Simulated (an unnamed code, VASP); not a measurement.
## TaN: VASP beside the unnamed code

Wanted: the spread between two codes on one cell, functional and k mesh. The cell is taken from a series of runs on this material, whose earlier steps may have relaxed, scaled, displaced or heated it; both programs get it as it stands.

Method: plane waves, with VASP 6.6.1 beside it; LDA, in the unnamed code.

## Step 1: The structure

Symmetry: R-3m, No. 166, trigonal system. Conventional cell: a = 2.982 Å, b = 2.982 Å, c = 7.876 Å, α = 90.00°, β = 90.00°, γ = 120.00°. Nearest to N lie 6 Ta at 2.16 Å. Nearest to Ta lie 6 N at 2.16 Å. Farther neighbours and most contacts between anions are not listed.

As a file:

```
N Ta
1.0
     0.10994    2.21854    2.21854
     2.21854    0.10994    2.21854
     2.21854    2.21854    0.10994
N Ta
1 1
Direct
  0.00000 0.00000 0.00000
  0.50000 0.50000 0.50000
```

## Step 2: VASP: zone-centre phonons, LDA

Second derivatives magnify differences that forces hide, and they need a tight electronic threshold.

Lines of VASP's logs that name or quote its potential files are left out.

Input file INCAR:

```
SYSTEM = TaN
PREC = Accurate
ENCUT = 600
EDIFF = 1E-08
NELM = 120
ISMEAR = 1
SIGMA = 0.2
LREAL = .FALSE.
ALGO = Normal
GGA = PW92
NBANDS = 14
LASPH = .TRUE.
LORBIT = 11
LWAVE = .FALSE.
LCHARG = .FALSE.
ISIF = 2
IBRION = 8
GGA_COMPAT = .FALSE.
KPAR = 2
```

Input file POSCAR:

```
TaN
1.0
    0.1099436402      2.2185375229      2.2185375229
    2.2185375229      0.1099436402      2.2185375229
    2.2185375229      2.2185375229      0.1099436402
N Ta
1 1
Direct
    0.0000000000      0.0000000000      0.0000000000
    0.5000000000      0.5000000000      0.5000000000
```

Input file KPOINTS:

```
Automatic mesh
0
Gamma
16 16 16
0 0 0
```

PAW data sets: N and Ta_pv (LDA family, release 64).

Command:

```bash
$ mpirun -np 2 vasp_std
```

Numbers of over 12 decimals in the logs are rounded to 6 here.

Output:

```text
[banner, memory and clock lines left out]
running    2 mpi-ranks, on    1 nodes
 distrk:  each k-point on    1 cores,    2 groups
 distr:  one band on    1 cores,    1 groups

 POSCAR found type information on POSCAR N Ta
 POSCAR found :  2 types and       2 ions
|                                                                             |
|               ----> ADVICE to this user running VASP <----                  |
|                                                                             |
|     You enforced a specific xc type in the INCAR file but a different       |
|     [... a line on the potential file left out ...]
|     I HOPE YOU KNOW WHAT YOU ARE DOING!                                     |
|                                                                             |

 LDA part: xc-table for (Slater(with rela. corr.)+PW92), standard interpolation
 POSCAR, INCAR and KPOINTS ok, starting setup
 FFT: planning ... GRIDC
 FFT: planning ... GRID_SOFT
 FFT: planning ... GRID
 WAVECAR not read
 entering main loop
       N       E                     dE             d eps       ncg     rms          rms(c)
DAV:   1     0.940984969145E+02    0.94098E+02   -0.97852E+03 11684   0.136E+03
DAV:   2    -0.241352240865E+02   -0.11823E+03   -0.11136E+03 14310   0.330E+02
DAV:   3    -0.271415217775E+02   -0.30063E+01   -0.29642E+01 13276   0.473E+01
DAV:   4    -0.271563747187E+02   -0.14853E-01   -0.14846E-01 13930   0.346E+00
DAV:   5    -0.271564806562E+02   -0.10594E-03   -0.10594E-03 13334   0.264E-01    0.264E+01
DAV:   6    -0.242554568663E+02    0.29010E+01   -0.65191E+00 12678   0.284E+01    0.112E+01
DAV:   7    -0.241544588828E+02    0.10100E+00   -0.37304E-01 15132   0.562E+00    0.746E+00
DAV:   8    -0.241167220080E+02    0.37737E-01   -0.11836E-01 14766   0.310E+00    0.125E+00
DAV:   9    -0.241135725158E+02    0.31495E-02   -0.85542E-03 13488   0.810E-01    0.239E-01
DAV:  10    -0.241134114903E+02    0.16103E-03   -0.44029E-04 15588   0.265E-01    0.735E-02
DAV:  11    -0.241133959666E+02    0.15524E-04   -0.35986E-05 12522   0.680E-02    0.133E-02
DAV:  12    -0.241133959215E+02    0.45103E-07   -0.19999E-06 15012   0.141E-02    0.274E-03
DAV:  13    -0.241133959074E+02    0.14046E-07   -0.48524E-08 13272   0.218E-03    0.584E-04
DAV:  14    -0.241133959077E+02   -0.29536E-09   -0.33511E-09  9822   0.634E-04
   1 F= -.24113396E+02 E0= -.24113277E+02  d E =-.355366E-03
 Linear response reoptimize wavefunctions to high precision
DAV:   1    -0.241133959072E+02    0.49931E-09   -0.70220E-10  9108   0.280E-04
DAV:   2    -0.241133959072E+02   -0.47748E-11   -0.96950E-11  7758   0.842E-05
 Linear response DOF=           2
 Linear response progress:
  Degree of freedom:   1/  2
       N       E                     dE             d eps       ncg     rms          rms(c)
RMM:   1    -0.233868232903E+00   -0.23387E+00    0.14940E-01 66673   0.300E+00
RMM:   2    -0.229501514112E+00    0.43667E-02   -0.43962E-03 52690   0.509E-01    0.162E-01
RMM:   3    -0.230374833475E+00   -0.87332E-03   -0.95382E-04 47649   0.190E-01    0.818E-02
RMM:   4    -0.231776210610E+00   -0.14014E-02   -0.48789E-04 48576   0.132E-01    0.221E-02
RMM:   5    -0.231882429497E+00   -0.10622E-03   -0.20068E-05 55932   0.325E-02    0.319E-03
RMM:   6    -0.231888105695E+00   -0.56762E-05   -0.17713E-06 55507   0.738E-03    0.760E-04
RMM:   7    -0.231879194754E+00    0.89109E-05   -0.18279E-07 55549   0.199E-03    0.344E-04
RMM:   8    -0.231881206505E+00   -0.20118E-05   -0.25397E-08 59963   0.675E-04    0.940E-05
RMM:   9    -0.231880689611E+00    0.51689E-06   -0.44975E-09 57827   0.226E-04    0.247E-05
RMM:  10    -0.231880539599E+00    0.15001E-06   -0.68124E-09 62845   0.751E-05    0.119E-05
RMM:  11    -0.231880576983E+00   -0.37384E-07   -0.53674E-09 58079   0.250E-05    0.264E-06
RMM:  12    -0.231880602007E+00   -0.25023E-07   -0.52938E-10 58199   0.949E-06    0.273E-06
RMM:  13    -0.231880595935E+00    0.60716E-08   -0.73477E-10 41828   0.420E-06    0.860E-07
 first order change of Fermi-energy  -0.85416E-04
 force on displaced ion       1 direction 1 :  -9.932  -0.695  -0.695
 Linear response progress:
  Degree of freedom:   2/  2
       N       E                     dE             d eps       ncg     rms          rms(c)
RMM:   1    -0.133744882873E+00   -0.13374E+00    0.11339E+01 31901   0.240E+01
RMM:   2    -0.162571507814E+00   -0.28827E-01   -0.27379E-02 48795   0.146E+00    0.112E-01
RMM:   3    -0.161923337413E+00    0.64817E-03   -0.21869E-03 57224   0.291E-01    0.514E-02
RMM:   4    -0.161486115786E+00    0.43722E-03   -0.18014E-04 62216   0.885E-02    0.188E-02
RMM:   5    -0.161313205488E+00    0.17291E-03   -0.19343E-05 62606   0.245E-02    0.497E-03
RMM:   6    -0.161299238961E+00    0.13967E-04   -0.31398E-06 59658   0.875E-03    0.827E-04
RMM:   7    -0.161297296034E+00    0.19429E-05   -0.17246E-06 63151   0.254E-03    0.293E-04
RMM:   8    -0.161299056579E+00   -0.17605E-05   -0.66977E-07 66224   0.877E-04    0.888E-05
RMM:   9    -0.161300047893E+00   -0.99131E-06   -0.58480E-07 61836   0.346E-04    0.319E-05
RMM:  10    -0.161300344592E+00   -0.29670E-06   -0.22827E-07 60445   0.189E-04    0.840E-06
RMM:  11    -0.161300383998E+00   -0.39407E-07   -0.15802E-07 68113   0.892E-05    0.444E-06
RMM:  12    -0.161300396119E+00   -0.12121E-07   -0.72238E-08 62901   0.446E-05    0.779E-07
RMM:  13    -0.161300402046E+00   -0.59270E-08   -0.52275E-08 55281   0.244E-05    0.710E-07
 first order change of Fermi-energy   0.28867E-03
 force on displaced ion       2 direction 1 :  -9.928  -0.696  -0.696
 Linear response finished
```

From OUTCAR (step 2):

```text
ion  position               nearest neighbor table
   1  0.000  0.000  0.000-   2 2.16   2 2.16   2 2.16   2 2.16   2 2.16   2 2.16
   2  0.500  0.500  0.500-   1 2.16   1 2.16   1 2.16   1 2.16   1 2.16   1 2.16

  LATTYP: Found a trigonal (rhomboedric) cell.
 ALAT       =     3.1394115826
 COS(alpha) =     0.5488828145

 Subroutine GETGRP returns: Found 12 space group operations
 (whereof 12 operations were pure point group operations)

The static configuration has the point symmetry D_3d.

 Found    417 irreducible k-points:

   k-points           NKPTS =    417   k-points in BZ     NKDIM =    417   number of bands    NBANDS=     14

   dimension x,y,z NGX =    28 NGY =   28 NGZ =   28
   dimension x,y,z NGXF=    56 NGYF=   56 NGZF=   56

   ENCUT  =  600.0 eV  44.10 Ry    6.64 a.u.   6.27  6.27  6.27*2*pi/ulx,y,z

   NELECT =      16.0000    total number of electrons

 k-points in reciprocal lattice and weights: Automatic mesh
   0.00000000  0.00000000  0.00000000       0.000
   0.06250000  0.00000000 -0.00000000       0.001
   0.12500000  0.00000000 -0.00000000       0.001
   0.18750000 -0.00000000 -0.00000000       0.001
   0.25000000  0.00000000 -0.00000000       0.001
   0.31250000  0.00000000 -0.00000000       0.001
   0.37500000 -0.00000000 -0.00000000       0.001
   0.43750000  0.00000000  0.00000000       0.001
   0.50000000  0.00000000 -0.00000000       0.001
[...]
-0.43750000  0.50000000  0.43750000       0.001
   0.50000000  0.50000000  0.50000000       0.000

 average (electrostatic) potential at core
       1 -60.4541       2 -34.5796

  Total        1.0567572      1.0567572      1.0567572     -0.4066328     -0.4066328     -0.4066328
  in kB       83.7477571     83.7477571     83.7477571    -32.2255514    -32.2255514    -32.2255514
  external PRESSURE =      83.7477571 kB  Pullay stress =       0.0000000 kB

  energy-cutoff  :      600.00
  volume of cell :       20.22
      direct lattice vectors                 reciprocal lattice vectors
     0.109943640  2.218537523  2.218537523    -0.242858354  0.231391338  0.231391338
     2.218537523  0.109943640  2.218537523     0.231391338 -0.242858354  0.231391338
     2.218537523  2.218537523  0.109943640     0.231391338  0.231391338 -0.242858354

 POSITION                                       TOTAL-FORCE (eV/Angst)
 -----------------------------------------------------------------------------------
      0.00000      0.00000      0.00000        -0.000000      0.000000      0.000000
      2.27351      2.27351      2.27351         0.000000     -0.000000     -0.000000
 -----------------------------------------------------------------------------------
    total drift:                                0.000000      0.000000      0.000000

 Eigenvectors and eigenvalues of the dynamical matrix
 ----------------------------------------------------

   1 f  =   14.591073 THz    91.678418 2PiTHz  486.705817 cm-1    60.343803 meV
             X         Y         Z           dx          dy          dz
      0.000000  0.000000  0.000000     0.556233    0.556233    0.556233
      2.273509  2.273509  2.273509    -0.154718   -0.154718   -0.154718

   2 f  =   13.179921 THz    82.811884 2PiTHz  439.634834 cm-1    54.507748 meV
             X         Y         Z           dx          dy          dz
      0.000000  0.000000  0.000000    -0.394381   -0.392263    0.786644
      2.273509  2.273509  2.273509     0.109675    0.109086   -0.218762

   3 f  =   13.179921 THz    82.811884 2PiTHz  439.634834 cm-1    54.507748 meV
             X         Y         Z           dx          dy          dz
      0.000000  0.000000  0.000000    -0.680642    0.681865   -0.001223
      2.273509  2.273509  2.273509     0.189283   -0.189623    0.000340

   4 f/i=    0.000154 THz     0.000968 2PiTHz    0.005138 cm-1     0.000637 meV
             X         Y         Z           dx          dy          dz
      0.000000  0.000000  0.000000    -0.154718   -0.154718   -0.154718
      2.273509  2.273509  2.273509    -0.556233   -0.556233   -0.556233

   5 f/i=    0.000860 THz     0.005404 2PiTHz    0.028687 cm-1     0.003557 meV
             X         Y         Z           dx          dy          dz
      0.000000  0.000000  0.000000    -0.183925    0.194535   -0.010610
      2.273509  2.273509  2.273509    -0.661376    0.699529   -0.038154

   6 f/i=    0.000860 THz     0.005404 2PiTHz    0.028687 cm-1     0.003557 meV
             X         Y         Z           dx          dy          dz
      0.000000  0.000000  0.000000    -0.118441   -0.100063    0.218504
      2.273509  2.273509  2.273509    -0.425902   -0.359817    0.785719

 ELASTIC MODULI CONTR FROM IONIC RELAXATION (kBar)
 Direction    XX          YY          ZZ          XY          YZ          ZX
 --------------------------------------------------------------------------------
 XX           0.0000      0.0000      0.0000      0.0000      0.0000      0.0000
 YY           0.0000      0.0000      0.0000      0.0000      0.0000      0.0000
 ZZ           0.0000      0.0000      0.0000      0.0000      0.0000      0.0000
 XY           0.0000      0.0000      0.0000      0.0000      0.0000      0.0000
 YZ           0.0000      0.0000      0.0000      0.0000      0.0000      0.0000
 ZX           0.0000      0.0000      0.0000      0.0000      0.0000      0.0000
 --------------------------------------------------------------------------------
```

## Step 3: unnamed code: zone-centre phonons, LDA

The unnamed code runs on its PAW soft_1 files.

The same cell, functional (in two slightly different forms), mesh and smearing now go to the unnamed code, which takes its cutoff from its data sets.

Input file input.yaml:

```yaml
crystal:
  lattice:
    - [0.1099436402, 2.2185375229, 2.2185375229]
    - [2.2185375229, 0.1099436402, 2.2185375229]
    - [2.2185375229, 2.2185375229, 0.1099436402]
  atoms:
    - { symbol: "N", position: [0.0, 0.0, 0.0] }
    - { symbol: Ta, position: [0.5, 0.5, 0.5] }
kpoints:
  mp_grid: { grid: [16, 16, 16] }
hamiltonian:
  xc: lda
  pseudopotentials: { kind: paw, paw: { folder: soft_1 }, xc_functional: pbe }
scf:
  occupations: { method: methfessel_paxton, width: 0.2 }
output:
  eigenvalues: true
phonons:
  method: dfpt
```

Command:

```bash
$ dft run input.yaml --threads 4 --pin off --max-ram 10240MiB --backend cpu --events-out ev --progress --plain --runs-dir out
```

Output:

```text
Engine: dft, aarch64-unknown-linux-gnu
Pseudopotentials: kind: paw
Pseudopotential: N, paw, valence charge 5, recommended cutoff 420 eV (normal), soft_1/N.paw
Pseudopotential: Ta, paw, valence charge 13, recommended cutoff 420 eV (normal), soft_1/Ta.paw
Functional definition: SPW92
  exchange = slater_x
  correlation = pw_c
Crystal: 2 atoms, lattice volume = 20.217 Å³
Basis set: ecut = 420 eV, 393 PW (Γ), exchange–correlation on 48×48×48 points (8 copies of the dense FFT grid, shifted against one another)
Bands: 13, of which v1, the nominal top of the filled ones, is band 9 counted from 1 (8 counted from 0)
Symmetry: 12 space group operations
k-points: 1098 of 4096 (irreducible under 2 space group operations, time reversal used)
Non-local potential: N, projectors of the file, l = 0: 2, l = 1: 2, l = 2: 1
Non-local potential: Ta, projectors of the file, l = 0: 3, l = 1: 2, l = 2: 2, l = 3: 1
PAW form: soft (Blöchl's): semilocal exchange-correlation on the pseudo side does not see the compensation charge
PAW frozen core: N, regenerated for the run's functional, and the local potential with it (the file was generated under x = pbe(κ = 0.804, μ = 0.219515), c = pbe(β = 0.066725))
PAW frozen core: Ta, regenerated for the run's functional, and the local potential with it (the file was generated under x = pbe(κ = 0.804, μ = 0.219515), c = pbe(β = 0.066725))
PAW one-centre angular grid: N, 110 points (default); XC on 64 Gauss nodes
PAW one-centre angular grid: Ta, 590 points (default); XC on 64 Gauss nodes
Initial density: superposition of atomic densities (chi_scale 0.1, normalization cell, long waves kept (reshape's long-wave potential 0.00 eV rms))
Initial wavefunctions: pseudopotential atomic-orbital guess
Functional: x = slater, c = lda
SCF iter   1: F=—  HF=-10059.572292 eV  |F-HF|=—  |Δ(HF+E_count)|=         —  Δρ=5.34e-2  dr2=5.91e-1  ethr=3.10e-3  ⟨swp⟩=5.0  Hψ=152938  notcnv=0
automatic band count: the SCF goes on with 17 bands, as 13 were too few: the levels above may hold too much charge
preconditioner: auto → none  [metal: Δε(μ)=0.015 eV  Ē_g=16.413 eV  σ=0.200 eV  W_gap=0.06  n_scr=8 (ndim 8)  ℏωp=26.1 eV  f_vac=0.000  D(μ)=0.66/eV (n_scr^D=2)  sad-step TF]
SCF iter   2: F=—  HF=-10059.513419 eV  |F-HF|=—  |Δ(HF+E_count)|=   5.89e-2  S|Δr|=    0.00e0  Δρ=3.72e-2  dr2=3.17e-1  ethr=3.10e-3  ⟨swp⟩=1.0  Hψ=27450  notcnv=0
SCF iter   3: F=—  HF=-10059.433561 eV  |F-HF|=—  |Δ(HF+E_count)|=   7.99e-2  S|Δr|=    0.00e0  Δρ=2.95e-3  dr2=4.91e-4  ethr=1.76e-3  ⟨swp⟩=2.5  Hψ=25060  notcnv=0
SCF iter   4: F=—  HF=-10059.433604 eV  |F-HF|=—  |Δ(HF+E_count)|=   4.23e-5  S|Δr|=    0.00e0  Δρ=6.47e-4  dr2=1.02e-4  ethr=2.73e-6  ⟨swp⟩=2.6  Hψ=34672  notcnv=0  defer=1708
SCF iter   5: F=—  HF=-10059.433578 eV  |F-HF|=—  |Δ(HF+E_count)|=   2.54e-5  S|Δr|=    0.00e0  Δρ=8.15e-5  dr2=1.29e-6  ethr=5.66e-7  ⟨swp⟩=2.6  Hψ=23199  notcnv=0  defer=1708
SCF iter   6: F=—  HF=-10059.433577 eV  |F-HF|=—  |Δ(HF+E_count)|=   7.70e-7  S|Δr|=    0.00e0  Δρ=1.13e-5  dr2=7.34e-9  ethr=7.18e-9  ⟨swp⟩=2.3  Hψ=23535  notcnv=0  defer=1872
SCF iter   7: F=—  HF=-10059.433577 eV  |F-HF|=—  |Δ(HF+E_count)|=   2.65e-9  S|Δr|=    0.00e0  Δρ=1.46e-6  dr2=1.31e-10  ethr=4.08e-11  ⟨swp⟩=2.4  Hψ=23821  notcnv=0  defer=1876
SCF iter   8: F=-10059.433577 eV  HF=-10059.433577 eV  |F-HF|=3.64e-12  |Δ(HF+E_count)|=  3.82e-11  S|Δr|=    0.00e0  Δρ=1.97e-7  dr2=4.21e-12  ethr=1.00e-12  ⟨swp⟩=9.9  Hψ=86371  notcnv=0
SCF 1 converged in 8 iterations: F = -10059.433577 eV  dr2 = 4.21e-12
  greatest PAW one-centre occupation: 0.999 electrons in one spin orbital (limit 2), on the Ta atom at site 1 (counted from 0), in its partial waves of l = 0
DFPT response loops at Γ: preconditioner auto → Kerker (q_TF=auto, 2.676 Å⁻¹) (partly filled bands, converged f_vac=0.000); β = 1.00, the filter's whole step (`scf.mixing.beta` (0.50) is not read by the response loops under this deck's `scf.mixing.preconditioner`; to damp them name `kerker` or `kerker_dos`, under which they read `scf.mixing.beta`, and type it under 1.00, their step now; both keys bind the ground state too); Broyden in place of MSR1
SCF converged after 8 iterations
Stability not checked: this state was not tested for a lower state beside it, because cold or Methfessel-Paxton smearing, or corrected tetrahedra, fill the levels in a way that the test cannot read (fill_not_monotonic; see scf.lower_state_search)
Free energy (F): -10059.433577 eV
Harris-Foulkes:  -10059.433577 eV  (|F-HF|=3.64e-12)
Internal energy: -10059.433364 eV  (E = F + TS)
E sigma→0 (E₀):  -10059.433524 eV
Entropy (-TS):   -0.000214 eV (-0.107 meV/atom)
Fermi energy:    22.329882 eV
--- Per-component energies (eV) ---
  E_band       = -32.369817
  E_kinetic    = 528.864089
  E_local      = -540.436269  (includes V_loc(G=0)·N_el)
  E_nonlocal   = 30.615445
  E_hartree    = 195.026029
  E_xc         = -379.946426
  E_vxc        = -312.369181  (∫ρ·V_xc dr)
  E_paw        = -8177.016179  (= ΣΔE_a)
  E_vpaw       = -129.096792  (= ΣTr[D̂ρ^β])
  E_aug_tail   = 0.000870  (compensation charges beyond the density's cutoff)
  E_ewald      = -1716.879965
  E_core_change = 0.339041  (= ΣΔE_core)
  E_smearing   = -0.000214  (= −TS)
  E_closure    = 0.000000  (closes the sum)
  Σ components = -10059.433577   (vs F -10059.433577, Δ=0.00e0)
--- Band table (eV; the first three rows and the last of 1098) ---
  k-point 0: bands = [... 5 lower, 18.1907, 18.6678, 18.6678, 19.2554, 20.4871, 20.4871, 22.5304, 22.5304, ... 4 higher]
  k-point 1: bands = [... 5 lower, 17.7891, 18.1476, 18.3207, 19.4855, 20.6289, 20.6574, 22.9579, 22.9681, ... 4 higher]
  k-point 2: bands = [... 5 lower, 16.9746, 17.1047, 17.5884, 19.9281, 20.9145, 21.0157, 23.9925, 23.9980, ... 4 higher]
  k-point 1097: bands = [... 5 lower, 11.5976, 14.9929, 14.9929, 24.0229, 24.0229, 24.0764, 26.7844, 29.9390, ... 4 higher]
--- Phonons (Γ-DFPT): 2 representative perturbations + reference, on 1098 of 4096 k-points (Σ response iterations 6) ---
  k mesh reduced under 2 symmetry operations, with k and −k counted as one. Each operation leaves every solved perturbation unchanged. A smaller set is not used because it would not reduce the number of displacements times k-points to solve
  ASR residual: 1.029e-4 → 0.000e0 eV/Å²; symmetrization residual: 6.613e-7 eV/Å²
  ASR residual per site (eV/Å²): 8.73e-5 1.03e-4
  Γ frequencies (cm⁻¹): 0.00 0.00 0.00 438.49 438.49 484.56
  non-analytic LO–TO correction: not included (Born effective charges unavailable; polar crystals: no LO–TO splitting at Γ)
```

Elapsed: 25 s, on 4 threads of Arm Neoverse V1, shared host; peak memory 1.1 GiB.

In the SCF lines HF is the Harris–Foulkes energy and dr2 the Hartree energy of the density residual, in eV; the loop may stop once dr2 is under the threshold and the program's other checks hold. Hψ counts applications of the Hamiltonian.

## Step 4: Differences

Known differences besides the potentials themselves: the data sets hold 18 valence electrons in the unnamed code (on its PAW soft_1 files) and 16 in VASP; the cutoff is 420 eV in the unnamed code and 600 eV in VASP; VASP's log shows a relativistic correction to its local exchange, the unnamed code's none. Total energies have different zeros and are not compared.

Compared:

| quantity | unnamed code | VASP | difference |
| --- | --- | --- | --- |
| optical mode 1 to 2 (cm⁻¹) | 438.5 | 439.6 | -0.26 % |
| optical mode 3 (cm⁻¹) | 484.6 | 486.7 | -0.44 % |

Modes are paired by rising frequency, not by their patterns, so a pair may set unlike modes beside each other; they are those without the splitting of longitudinal modes.

## Step 5: What came out

| Quantity | Value |
| --- | --- |
| r.m.s. difference of the optical zone-centre modes, each program's sorted by frequency (zone-centre phonons, LDA) | 1.6 cm⁻¹ |

In words: The r.m.s. difference of the optical zone-centre modes, each program's sorted by frequency is 1.6 cm⁻¹ (zone-centre phonons, LDA). The data sets hold unlike numbers of valence electrons (18 in the unnamed code and 16 in VASP), so part of the differences may come from the potentials. How closely two codes agree says nothing of how well the functional describes the real material.

[Lines on the potential files, build, host, timing and source positions are cut from VASP's logs without a mark.]

[Logs are printed without paths, hosts, clocks, repeated set-up lines and the standing remarks that a program may print on its own settings, such as how far it seeks lower states.]

[Hosts, paths, dates, database ids (printed as entryN), source tags and the programs' standing remarks are cut or masked in the printed files.]

[VASP runs that did not converge can be left out without a line of their own.]
